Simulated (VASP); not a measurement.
The system is HfSc.

```xyz
2
Lattice="3.2401 0.0000 0.0000 -1.6201 2.8060 0.0000 0.0000 0.0000 5.1041" Properties=species:S:1:pos:R:3 pbc="T T T"
Hf    1.6089    0.8749    2.3356
Sc    0.0112    1.9311    0.2164
```

The cell comes from a database or a generator and needn't be the stable form of this composition.

The cell isn't the ideal one: atom 1 moved 0.45 Å.

| Property | Result |
| --- | --- |
| Program | VASP 6.6.1 |
| Task | relaxation of cell and atoms |
| Functional | TPSS |
| Potentials or basis | VASP PAW PBE potentials, release 64 (Hf_pv, Sc_sv) |
| Cutoff | 600 eV |
| k mesh | 7 × 7 × 4 |
| Occupations | methfessel-paxton, width 0.1 eV |
| Spin | no spin polarisation |

At the start: pressure 3.3 GPa; volume 23.20 Å³/atom.

Problem. Where does the relaxation end?

Solution. Over 21 steps the energy falls by 237.9 meV/atom and the volume is 22.71 Å³/atom (-2.1 %); space group P-6m2 (No. 187, to 0.05 Å).

The path:
| step | energy change (eV) | largest force (eV/Å) | pressure (GPa) | volume (Å³) |
| --- | --- | --- | --- | --- |
| 1 | 0.0000 | 2.5926 | 3.32 | 46.41 |
| 2 | -0.3212 | 0.2747 | -5.36 | 49.63 |
| 3 | -0.3288 | 0.4595 | -4.39 | 49.12 |
| 4 | -0.4094 | 0.3659 | 1.25 | 45.23 |
| 5 | -0.4094 | 0.3657 | 1.40 | 45.14 |
| 6 | -0.4468 | 0.2865 | 1.04 | 45.09 |
| 7 | -0.4109 | 0.7083 | 1.48 | 44.85 |
| 8 | -0.4660 | 0.1636 | 0.79 | 45.04 |
| 9 | -0.4676 | 0.1555 | 0.83 | 45.01 |
| 10 | -0.4722 | 0.0868 | -0.93 | 45.92 |
| 11 | -0.4731 | 0.1014 | -0.44 | 45.66 |
| 12 | -0.4746 | 0.0543 | 0.21 | 45.31 |
| 13 | -0.4746 | 0.0586 | 0.16 | 45.34 |
| 14 | -0.4752 | 0.0379 | 0.00 | 45.42 |
| 15 | -0.4754 | 0.0224 | -0.19 | 45.53 |
| 16 | -0.4757 | 0.0231 | 0.07 | 45.38 |
| 17 | -0.4757 | 0.0229 | 0.11 | 45.39 |
| 18 | -0.4757 | 0.0220 | 0.03 | 45.41 |
| 19 | -0.4757 | 0.0224 | 0.00 | 45.40 |
| 20 | -0.4757 | 0.0227 | 0.02 | 45.39 |
| 21 | -0.4758 | 0.0116 | 0.01 | 45.42 |

Final structure:
```
CELL_PARAMETERS angstrom
3.21544 -0.00015 -0.00037
-1.60784 2.78575 -0.00046
0.00020 0.00078 5.07063
ATOMIC_POSITIONS crystal
Hf 0.66632 0.33284 0.49975
Sc 0.33368 0.66716 0.00025
```

Caveat: the PAW data sets were made with another functional, which shifts forces and pressure a little.

Run time: the TPSS cell relaxation behind this (2 atoms in its input) took 47 min (wall time) on one MPI rank of Intel Xeon Platinum 8488C (Sapphire Rapids). Launch command: `mpirun -np 1 vasp_std > vasp.out`. The host was shared with other jobs.
